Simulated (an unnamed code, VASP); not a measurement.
## CsPbBr3 in two plane-wave programs

Aim: how closely do two programs agree when they are given the same cell, functional and k mesh? The cell is taken from a series of runs on this material, whose earlier steps may have relaxed, scaled, displaced or heated it; both programs get it as it stands.

Program: the unnamed code. Level of theory: plane waves, with VASP 6.6.1 beside it; HSE06. Results are calculated unless marked as measured.

## 1. Starting point

Symmetry: Pm-3m, No. 221, cubic system. Conventional cell: a = 5.694 Å, b = 5.694 Å, c = 5.694 Å, α = 90.00°, β = 90.00°, γ = 90.00°. Cs has 12 Br at 4.03 Å nearest. Nearest to Pb lie 6 Br at 2.85 Å. Br has 2 Pb at 2.85 Å and 4 Cs at 4.03 Å nearest. Farther neighbours and most contacts between anions are not listed.

## 2. VASP: single point, HSE06

A single point takes one fixed geometry, so differences don't come from the geometry; what else differs is listed under the comparison.

Lines of VASP's logs that name or quote its potential files are left out.

The run reads the wave functions of an earlier VASP run, which isn't shown here.

File INCAR:

```
SYSTEM = CsPbBr3
PREC = Accurate
ENCUT = 400
EDIFF = 1E-06
NELM = 100
ISMEAR = 0
SIGMA = 0.01
LREAL = .FALSE.
ALGO = Normal
LHFCALC = .TRUE.
AEXX = 0.25
GGA = PE
HFSCREEN = 0.208
LASPH = .TRUE.
NBANDS = 28
PRECFOCK = Fast
LORBIT = 11
LWAVE = .FALSE.
LCHARG = .FALSE.
ISIF = 2
```

File POSCAR:

```
CsPbBr3
1.0
    5.6939000000      0.0000000000      0.0000000000
    0.0000000000      5.6939000000      0.0000000000
    0.0000000000      0.0000000000      5.6939000000
Cs Pb Br
1 1 3
Direct
    0.0000000000      0.0000000000      0.0000000000
    0.5000000000      0.5000000000      0.5000000000
    0.0000000000      0.5000000000      0.5000000000
    0.5000000000      0.0000000000      0.5000000000
    0.5000000000      0.5000000000      0.0000000000
```

File KPOINTS:

```
Automatic mesh
0
Gamma
2 2 2
0 0 0
```

PAW data sets: Cs_sv, Pb_d and Br (PBE family, release 64).

The run is started by

```sh
$ export OMP_NUM_THREADS=3
$ mpirun -np 1 vasp_std
```

Numbers of over 12 decimals in the logs are rounded to 6 here.

The program printed:

```text
[banner, memory and clock lines left out]
running    1 mpi-ranks, on    1 nodes
 distrk:  each k-point on    1 cores,    1 groups
 distr:  one band on    1 cores,    1 groups
 Offloading initialized ...    1 GPUs detected
 POSCAR found type information on POSCAR CsPbBr
 POSCAR found :  3 types and       5 ions
 LDA part: xc-table for (Slater+PW92), standard interpolation
 found WAVECAR, reading the header
 POSCAR, INCAR and KPOINTS ok, starting setup
 FFT: planning ... GRIDC
 FFT: planning ... GRID_SOFT
 FFT: planning ... GRID
 reading WAVECAR
 the WAVECAR file was read successfully
 initial charge from wavefunction
 entering main loop
       N       E                     dE             d eps       ncg     rms          rms(c)
DAV:   1    -0.177835912112E+02   -0.17784E+02   -0.85427E-01   232   0.728E+00    0.136E+00
DAV:   2    -0.177917038589E+02   -0.81126E-02   -0.45654E-02   248   0.103E+00    0.829E-01
DAV:   3    -0.177899011433E+02    0.18027E-02   -0.32369E-03   304   0.412E-01    0.487E-01
DAV:   4    -0.177893298826E+02    0.57126E-03   -0.78005E-04   252   0.194E-01    0.289E-01
DAV:   5    -0.177892029415E+02    0.12694E-03   -0.23837E-04   304   0.102E-01    0.174E-01
DAV:   6    -0.177891672389E+02    0.35703E-04   -0.37345E-05   264   0.468E-02    0.102E-01
DAV:   7    -0.177891571134E+02    0.10125E-04   -0.98443E-06   260   0.247E-02    0.600E-02
DAV:   8    -0.177891545330E+02    0.25804E-05   -0.33117E-06   252   0.145E-02    0.347E-02
DAV:   9    -0.177891546429E+02   -0.10988E-06   -0.10694E-06   176   0.852E-03
   1 F= -.17789155E+02 E0= -.17789155E+02  d E =-.636823E-19
```

From OUTCAR (step 2):

```text
ion  position               nearest neighbor table
   1  0.000  0.000  0.000-
   2  0.500  0.500  0.500-   3 2.85   4 2.85   5 2.85   5 2.85   4 2.85   3 2.85
   3  0.000  0.500  0.500-   2 2.85   2 2.85
   4  0.500  0.000  0.500-   2 2.85   2 2.85
   5  0.500  0.500  0.000-   2 2.85   2 2.85

  LATTYP: Found a simple cubic cell.
 ALAT       =     5.6939000000

 Subroutine GETGRP returns: Found 48 space group operations
 (whereof 48 operations were pure point group operations)

The static configuration has the point symmetry O_h .

 Found      4 irreducible k-points:

   k-points           NKPTS =      4   k-points in BZ     NKDIM =      8   number of bands    NBANDS=     28

   dimension x,y,z NGX =    40 NGY =   40 NGZ =   40
   dimension x,y,z NGXF=    80 NGYF=   80 NGZF=   80

   ENCUT  =  400.0 eV  29.40 Ry    5.42 a.u.   9.29  9.29  9.29*2*pi/ulx,y,z

   NELECT =      44.0000    total number of electrons

 k-points in reciprocal lattice and weights: Automatic mesh
   0.00000000  0.00000000  0.00000000       0.125
   0.50000000  0.00000000  0.00000000       0.375
   0.50000000  0.50000000  0.00000000       0.375
   0.50000000  0.50000000  0.50000000       0.125

  exchange ACFDT corr.  =         0.00000000  see jH, gK, PRB 81, 115126

 average (electrostatic) potential at core
       1 -44.3750       2 -89.5949       3 -59.7145       4 -59.7145       5 -59.7145

 E-fermi :   2.1062

 k-point     1 :       0.0000    0.0000    0.0000
  band No.  band energies     occupation
    ...
     18      -1.2486      2.00000
     19      -1.2486      2.00000
     20      -1.0463      2.00000
     21      -1.0463      2.00000
     22      -1.0463      2.00000
     23       5.3014      0.00000
     24       6.2018      0.00000
     25       6.2018      0.00000
     26       7.0161      0.00000
     27       7.0161      0.00000
    ...

 k-point     2 :       0.5000    0.0000    0.0000
  band No.  band energies     occupation
    ...
     18      -1.4152      2.00000
     19      -1.4110      2.00000
     20      -1.2133      2.00000
     21      -1.2133      2.00000
     22       0.0419      2.00000
     23       5.0831      0.00000
     24       6.8865      0.00000
     25       7.4486      0.00000
     26       7.4513      0.00000
     27       7.7007      0.00000
    ...

 k-point     3 :       0.5000    0.5000    0.0000
  band No.  band energies     occupation
    ...
     18      -1.5261      2.00000
     19      -1.5261      2.00000
     20      -1.2289      2.00000
     21      -0.6302      2.00000
     22       1.0682      2.00000
     23       4.4786      0.00000
     24       4.4786      0.00000
     25       7.5845      0.00000
     26       7.5987      0.00000
     27       8.0198      0.00000
    ...

  Total        6.3867767      6.3867767      6.3867767      0.0000000      0.0000000     -0.0000000
  in kB       55.4322883     55.4322883     55.4322883      0.0000000      0.0000000     -0.0000000
  external PRESSURE =      55.4322883 kB  Pullay stress =       0.0000000 kB

  energy-cutoff  :      400.00
  volume of cell :      184.60
      direct lattice vectors                 reciprocal lattice vectors
     5.693900000  0.000000000  0.000000000     0.175626548  0.000000000  0.000000000
     0.000000000  5.693900000  0.000000000     0.000000000  0.175626548  0.000000000
     0.000000000  0.000000000  5.693900000     0.000000000  0.000000000  0.175626548

 POSITION                                       TOTAL-FORCE (eV/Angst)
 -----------------------------------------------------------------------------------
      0.00000      0.00000      0.00000         0.000000      0.000000      0.000000
      2.84695      2.84695      2.84695         0.000000      0.000000      0.000000
      0.00000      2.84695      2.84695         0.000000      0.000000      0.000000
      2.84695      0.00000      2.84695         0.000000      0.000000      0.000000
      2.84695      2.84695      0.00000         0.000000      0.000000      0.000000
 -----------------------------------------------------------------------------------
    total drift:                               -0.000010     -0.000010     -0.000010

  FREE ENERGIE OF THE ION-ELECTRON SYSTEM (eV)
  ---------------------------------------------------
  free  energy   TOTEN  =       -17.7891546429 eV

  energy  without entropy=      -17.7891546429  energy(sigma->0) =      -17.78915464

 total charge
# of ion       s       p       d       tot
------------------------------------------
    1        2.143   4.743   0.013   6.899
    2        1.599   0.406   9.885  11.890
    3        1.601   3.348   0.008   4.956
    4        1.601   3.348   0.008   4.956
    5        1.601   3.348   0.008   4.956
--------------------------------------------------
tot          8.545  15.192   9.921  33.658

[... 1 further part left out ...]
```

The run ends at a pressure of 5.54 GPa.

## 3. The unnamed code: single point, HSE06

The unnamed code runs on its PAW soft_1 files.

The same cell, functional and mesh now go to the unnamed code, which takes its cutoff from its data sets.

File input.yaml:

```yaml
crystal:
  lattice:
    - [5.6939, 0.0, 0.0]
    - [0.0, 5.6939, 0.0]
    - [0.0, 0.0, 5.6939]
  atoms:
    - { symbol: Cs, position: [0.0, 0.0, 0.0] }
    - { symbol: Pb, position: [0.5, 0.5, 0.5] }
    - { symbol: Br, position: [0.0, 0.5, 0.5] }
    - { symbol: Br, position: [0.5, 0.0, 0.5] }
    - { symbol: Br, position: [0.5, 0.5, 0.0] }
kpoints:
  mp_grid: { grid: [2, 2, 2] }
  band_path:
    path: [[0.0, 0.0, 0.0], [0.0, 0.5, 0.0], [0.5, 0.5, 0.0], [0.5, 0.5, 0.5]]
    npoints: 1
hamiltonian:
  xc: hse06
  pseudopotentials: { kind: paw, paw: { folder: soft_1 } }
scf:
  occupations: { method: fixed }
  n_extra_bands: 5
output:
  eigenvalues: true
  write_density: true
  write_potential: true
  elf: true
  volumetric_format: npy
```

The run is started by

```sh
$ dft run input.yaml --threads 2 --pin off --max-ram 73728MiB --backend cuda --events-out ev --progress --plain --runs-dir out --devices 1 --max-vram 13GiB
```

The program printed:

```text
scf.n_extra_bands = 5 over 22 filled bands (N_el = 44.0): the run solves 27 bands
exact exchange: scf.exx.singularity resolves to wigner_seitz, which cuts the screened interaction at the faces of the exchange supercell's Wigner-Seitz cell, so that each pair interacts once, at the shortest of its separations (the periodic images that this leaves out come, for a point-like exchange hole, to about 0.002 eV on a filled level). The cut falls within the interaction's reach, and what an exchange supercel [...]
GPUs: using 1 of 1 available (devices: 1).
Engine: dft, x86_64-unknown-linux-gnu
Pseudopotentials: kind: paw
Pseudopotential: Cs, paw, valence charge 9, recommended cutoff 420 eV (normal), soft_1/Cs.paw
Pseudopotential: Pb, paw, valence charge 14, recommended cutoff 420 eV (normal), soft_1/Pb.paw
Pseudopotential: Br, paw, valence charge 7, recommended cutoff 420 eV (normal), soft_1/Br.paw
Functional definition: HSE06
  parameter a = 0.25
  parameter omega = 0.11/bohr
  exchange = pbe_x - a*pbe_x_sr(omega) + a*exact_x_sr(omega)
  correlation = pbe_c
davidson cushion auto → on  (no smearing: the cushion is to keep the highest requested band from converging to the state above it; pin scf.eigensolver.cushion to override)
device memory: the entry about to start is reckoned to put 1.3 GiB on a device that reports 56.0 GiB free (of which the cap on the GPU budget leaves the run 13.0 GiB)
GPU FFT provider: cuFFT
GPU libraries: cuBLAS 13.8.2, cuFFT 12.4.0, cuSOLVER 12.3.4
Crystal: 5 atoms, lattice volume = 184.599 Å³
Basis set: ecut = 420 eV, 3695 PW (Γ)
Bands: 27, of which v1, the nominal top of the filled ones, is band 22 counted from 1 (21 counted from 0)
Symmetry: 48 space group operations
Space group: Pm-3m (ITA 221), of the structure as read, at distance tolerance 5.7e-5 Å
k-points: 4 of 8
Non-local potential: Cs, projectors of the file, l = 0: 3, l = 1: 2, l = 2: 2, l = 3: 2
Non-local potential: Pb, projectors of the file, l = 0: 2, l = 1: 2, l = 2: 2, l = 3: 1
Non-local potential: Br, projectors of the file, l = 0: 2, l = 1: 2, l = 2: 2
PAW form: soft (Blöchl's): semilocal exchange-correlation on the pseudo side does not see the compensation charge
PAW frozen core: Cs, regenerated for the run's functional, and the local potential with it (the file was generated under x = pbe(κ = 0.804, μ = 0.219515), c = pbe(β = 0.066725))
PAW frozen core: Pb, regenerated for the run's functional, and the local potential with it (the file was generated under x = pbe(κ = 0.804, μ = 0.219515), c = pbe(β = 0.066725))
PAW frozen core: Br, regenerated for the run's functional, and the local potential with it (the file was generated under x = pbe(κ = 0.804, μ = 0.219515), c = pbe(β = 0.066725))
PAW one-centre angular grid: Cs, 194 points (default); XC on 96 Gauss nodes
PAW one-centre angular grid: Pb, 590 points (default); XC on 64 Gauss nodes
PAW one-centre angular grid: Br, 110 points (default); XC on 64 Gauss nodes
Initial density: superposition of atomic densities (chi_scale 0.1, normalization cell, long waves kept (reshape's long-wave potential 0.00 eV rms))
Initial wavefunctions: pseudopotential atomic-orbital guess
GPU buffer pool allocated for 64000 grid points (all kernels)
GPU transforms: local potential and band sums: pruned to the plane-wave sphere, on 40×40×40
Functional: x = pbe(κ = 0.804, μ = 0.219515), c = pbe(β = 0.066725), warm-up for x = pbe(κ = 0.804, μ = 0.219515) + 0.25 (exact − pbe) at short range (hse, ω = 0.207870 Å⁻¹), c = pbe(β = 0.066725); HSE06 as pw.x's `hse` composes it (authors' and Libxc's form: `xc: wpbeh`)
SCF iter   1: F=—  HF=-25935.532919 eV  |F-HF|=—  |Δ(HF+E_count)|=         —  Δρ=1.95e-2  dr2=1.86e0  ethr=1.00e-1  ⟨swp⟩=5.8  Hψ=322  notcnv=0
preconditioner: auto → none  [insulator: Δε(μ)=0.927 eV  Ē_g=12.934 eV  n_scr=26 (ndim 8)  ℏωp=17.7 eV  f_vac=0.003]
iter 2 solved again at ethr=3.51e-4 eV; its pass at ethr=4.22e-3 eV (dr2=1.54e-1 eV) is discarded
SCF iter   2: F=—  HF=-25934.670732 eV  |F-HF|=—  |Δ(HF+E_count)|=   8.62e-1  Δρ=7.41e-3  dr2=1.54e-1  ethr=3.51e-4  ⟨swp⟩=4.0  Hψ=588  notcnv=0  defer=4
SCF iter   3: F=—  HF=-25934.633271 eV  |F-HF|=—  |Δ(HF+E_count)|=   3.75e-2  Δρ=2.40e-3  dr2=6.51e-3  ethr=3.49e-4  ⟨swp⟩=5.2  Hψ=305  notcnv=0  defer=3
SCF iter   4: F=—  HF=-25934.637114 eV  |F-HF|=—  |Δ(HF+E_count)|=   3.84e-3  Δρ=4.11e-4  dr2=4.46e-4  ethr=1.48e-5  ⟨swp⟩=6.0  Hψ=331  notcnv=0  defer=2
SCF iter   5: F=-25934.637225 eV  HF=-25934.637224 eV  |F-HF|=3.87e-7  |Δ(HF+E_count)|=   1.11e-4  Δρ=1.06e-4  dr2=1.76e-5  ethr=1.01e-6  ⟨swp⟩=5.0  Hψ=343  notcnv=0  defer=2
SCF 1 stopped early in 5 iterations: F = -25934.637225 eV  dr2 = 1.76e-5
  greatest PAW one-centre occupation: 0.983 electrons in one spin orbital (limit 2), on the Pb atom at site 1 (counted from 0), in its partial waves of l = 2
device memory: the entry about to start is reckoned to put 1.7 GiB on a device that reports 56.0 GiB free (of which the cap on the GPU budget leaves the run 13.0 GiB)
GPU FFT provider: cuFFT
GPU libraries: cuBLAS 13.8.2, cuFFT 12.4.0, cuSOLVER 12.3.4
Initial density: handed on by an earlier stage of this run
Initial wavefunctions: those handed on with the density
GPU buffer pool allocated for 64000 grid points (all kernels)
GPU transforms: local potential and band sums: pruned to the plane-wave sphere, on 40×40×40
Functional: x = pbe(κ = 0.804, μ = 0.219515) + 0.25 (exact − pbe) at short range (hse, ω = 0.207870 Å⁻¹), c = pbe(β = 0.066725); HSE06 as pw.x's `hse` composes it (authors' and Libxc's form: `xc: wpbeh`)
Exchange kernel: α = 0.2500, screened, ω = 0.2079 Å⁻¹, Wigner–Seitz truncation, v(0) = 961.4034 eV·Å³, q-mesh 2×2×2, nearest image of the exchange supercell L = 11.39 Å, pair-density grid 27×27×27, without the augmentation charges, whose exchange is taken in its separable form by FFT convolution over the k-point mesh (sized by the pseudopotential files, 40×40×40 at the most), smooth part of the exact exchange by density-matrix convolution in up to 1.35 GiB of GPU memory as planned if the GPU has room (build and FFT work areas not counted)
Frozen-core exchange: fock
SCF iter   1: F=—  HF=-25948.984824 eV  |F-HF|=—  |Δ(HF+E_count)|=         —  Δρ=3.57e-3  dr2=1.93e-2  ethr=4.00e-7  ⟨swp⟩=8.5  Hψ=667  notcnv=0
preconditioner: auto → none  [insulator: Δε(μ)=1.748 eV  Ē_g=9.793 eV  n_scr=26 (ndim 8)  ℏωp=13.9 eV  f_vac=0.038]
SCF iter   2: F=—  HF=-25948.977888 eV  |F-HF|=—  |Δ(HF+E_count)|=   6.94e-3  Δρ=1.34e-3  dr2=2.71e-3  ethr=4.00e-7  ⟨swp⟩=5.0  Hψ=450  notcnv=0
SCF iter   3: F=—  HF=-25948.985506 eV  |F-HF|=—  |Δ(HF+E_count)|=   7.62e-3  Δρ=5.36e-4  dr2=5.88e-4  ethr=4.00e-7  ⟨swp⟩=5.0  Hψ=403  notcnv=0
SCF iter   4: F=—  HF=-25948.985284 eV  |F-HF|=—  |Δ(HF+E_count)|=   2.22e-4  Δρ=6.77e-5  dr2=1.49e-5  ethr=4.00e-7  ⟨swp⟩=4.0  Hψ=335  notcnv=0
SCF iter   5: F=-25948.985374 eV  HF=-25948.985377 eV  |F-HF|=3.36e-6  |Δ(HF+E_count)|=   9.33e-5  Δρ=4.89e-5  dr2=5.69e-6  ethr=1.35e-8  ⟨swp⟩=4.2  Hψ=366  notcnv=0
SCF 2 stopped early in 5 iterations: F = -25948.985374 eV  dr2 = 5.69e-6
  greatest PAW one-centre occupation: 0.984 electrons in one spin orbital (limit 2), on the Pb atom at site 1 (counted from 0), in its partial waves of l = 2
hybrid outer 1: dexx = +9.671e-3 eV, tail = 4.52e-5 eV
GPU FFT provider: cuFFT
GPU libraries: cuBLAS 13.8.2, cuFFT 12.4.0, cuSOLVER 12.3.4
GPU buffer pool allocated for 64000 grid points (all kernels)
GPU transforms: local potential and band sums: pruned to the plane-wave sphere, on 40×40×40
Exchange kernel: α = 0.2500, screened, ω = 0.2079 Å⁻¹, Wigner–Seitz truncation, v(0) = 961.4034 eV·Å³, q-mesh 2×2×2, nearest image of the exchange supercell L = 11.39 Å, pair-density grid 27×27×27, without the augmentation charges, whose exchange is taken in its separable form by FFT convolution over the k-point mesh (sized by the pseudopotential files, 40×40×40 at the most), smooth part of the exact exchange by density-matrix convolution in up to 1.35 GiB of GPU memory as planned if the GPU has room (build and FFT work areas not counted)
Frozen-core exchange: fock
SCF iter   1: F=—  HF=-25948.985574 eV  |F-HF|=—  |Δ(HF+E_count)|=         —  Δρ=2.06e-5  dr2=5.39e-7  ethr=5.14e-7  ⟨swp⟩=2.5  Hψ=244  notcnv=0
preconditioner: auto → none  [insulator: Δε(μ)=1.747 eV  Ē_g=9.792 eV  n_scr=26 (ndim 8)  ℏωp=13.9 eV  f_vac=0.042]
SCF iter   2: F=—  HF=-25948.985576 eV  |F-HF|=—  |Δ(HF+E_count)|=   1.80e-6  Δρ=1.16e-5  dr2=1.16e-7  ethr=1.13e-9  ⟨swp⟩=5.2  Hψ=418  notcnv=0
SCF iter   3: F=-25948.985576 eV  HF=-25948.985576 eV  |F-HF|=1.28e-8  |Δ(HF+E_count)|=   1.27e-8  Δρ=3.01e-6  dr2=6.47e-8  ethr=1.72e-10  ⟨swp⟩=3.8  Hψ=314  notcnv=0
SCF 3 converged in 3 iterations: F = -25948.985576 eV  dr2 = 6.47e-8
hybrid outer 2: dexx = +4.075e-7 eV, tail = 1.43e-7 eV, Δε = 2.59e-3 eV (about 1.86e-4 eV left of the loop's levels)
device memory: the entry about to start is reckoned to put 0.7 GiB on a device that reports 54.1 GiB free (of which the cap on the GPU budget leaves the run 13.0 GiB)
NSCF: frozen V_eff on 4 k-points
hybrid SCF converged: 2 outer / 8 inner (+5 warm-up), last move |dexx| = 4.08e-7 eV, tail = 1.43e-7 eV
Stability not checked: this state was not tested for a lower state beside it, because the functional holds exact exchange (a hybrid, or Hartree-Fock), whose exchange loop this test does not read (fock_operator; see scf.lower_state_search)
Free energy (F): -25948.985577 eV
Frozen-core exchange: fock
Harris-Foulkes:  -25948.985577 eV  (|F-HF|=1.28e-8)
Internal energy: -25948.985577 eV  (E = F + TS)
E sigma→0 (E₀):  -25948.985577 eV
Fermi energy:    4.866689 eV
--- Per-component energies (eV) ---
  E_band       = -262.891078
  E_kinetic    = 837.287197
  E_local      = -2450.752144  (includes V_loc(G=0)·N_el)
  E_nonlocal   = 482.217508
  E_hartree    = 912.251492
  E_xc         = -781.255119
  E_vxc        = -487.827169  (∫ρ·V_xc dr)
  E_exx        = -87.765809  (= α·E_x^exact, valence–valence)
  E_paw        = -22517.015204  (= ΣΔE_a)
  E_vpaw       = -292.785446  (= ΣTr[D̂ρ^β])
  E_aug_tail   = -0.000012  (compensation charges beyond the density's cutoff)
  E_ewald      = -2343.036775
  E_core_change = -0.916710  (= ΣΔE_core)
  E_smearing   = -0.000000  (= −TS)
  E_closure    = 0.000000  (closes the sum)
  Σ components = -25948.985577   (vs F -25948.985577, Δ=7.28e-12)
--- Band table (eV) ---
  k-point 0: bands = [... 18 lower, 1.5734, 1.7778, 1.7778, 1.7778, 8.1220, 9.0157, 9.0157, 9.8282, ... 1 higher]
  k-point 1: bands = [... 18 lower, 1.4120, 1.6105, 1.6105, 2.8669, 7.8979, 9.7061, 10.2627, 10.2653, ... 1 higher]
  k-point 2: bands = [... 18 lower, 1.2974, 1.5977, 2.1953, 3.8917, 7.2926, 7.2926, 10.3896, 10.4142, ... 1 higher]
  k-point 3: bands = [... 18 lower, 2.2101, 2.2101, 2.2101, 4.8667, 6.6135, 6.6135, 6.6135, 9.6117, ... 1 higher]
```

It took 13 s on 1 × NVIDIA H100 80GB HBM3 (shared by up to 6 runs) with 2 threads of AMD EPYC 7R13 (Zen 3), shared host; peak memory 1.1 GiB.

In the SCF lines HF is the Harris–Foulkes energy and dr2 the Hartree energy of the density residual, in eV; the loop may stop once dr2 is under the threshold and the program's other checks hold. Hψ counts applications of the Hamiltonian.

## 4. Side by side

Known differences besides the potentials themselves: exact exchange at q = 0 is treated differently, which shows on coarse meshes; VASP keeps PBE cores, the unnamed code makes them for the functional; fixed occupations in the unnamed code, narrow Gaussian smearing in VASP; the cutoff is 420 eV in the unnamed code and 400 eV in VASP; VASP takes a coarser grid for exact exchange (PRECFOCK = Fast). Total energies have different zeros and are not compared.

Compared:

| quantity | unnamed code | VASP | difference |
| --- | --- | --- | --- |
| gap on the k mesh (eV) | 1.747 | 1.753 | -0.007 |

A gap on the mesh is an upper bound, since the band edges may lie between its points; neither run holds spin-orbit coupling, which can move the band edges of a compound of Pb.

## 5. Summary of results

```yaml
difference_in_gap_on_the_k_mesh_single_point_hse06: -0.0066 eV
```

In words: The difference in gap on the k mesh is -0.0066 eV (single point, HSE06), within the 0.08 eV picked in this series as the mark of a large difference. How closely two codes agree says nothing of how well the functional describes the real material.

[Lines on the potential files, build, host, timing and source positions are cut from VASP's logs without a mark.]

[Logs are printed without paths, hosts, clocks, repeated set-up lines and the standing remarks that a program may print on its own settings, such as how far it seeks lower states.]

[Hosts, paths, dates, database ids (printed as entryN), source tags and the programs' standing remarks are cut or masked in the printed files.]

[VASP runs that did not converge can be left out without a line of their own.]
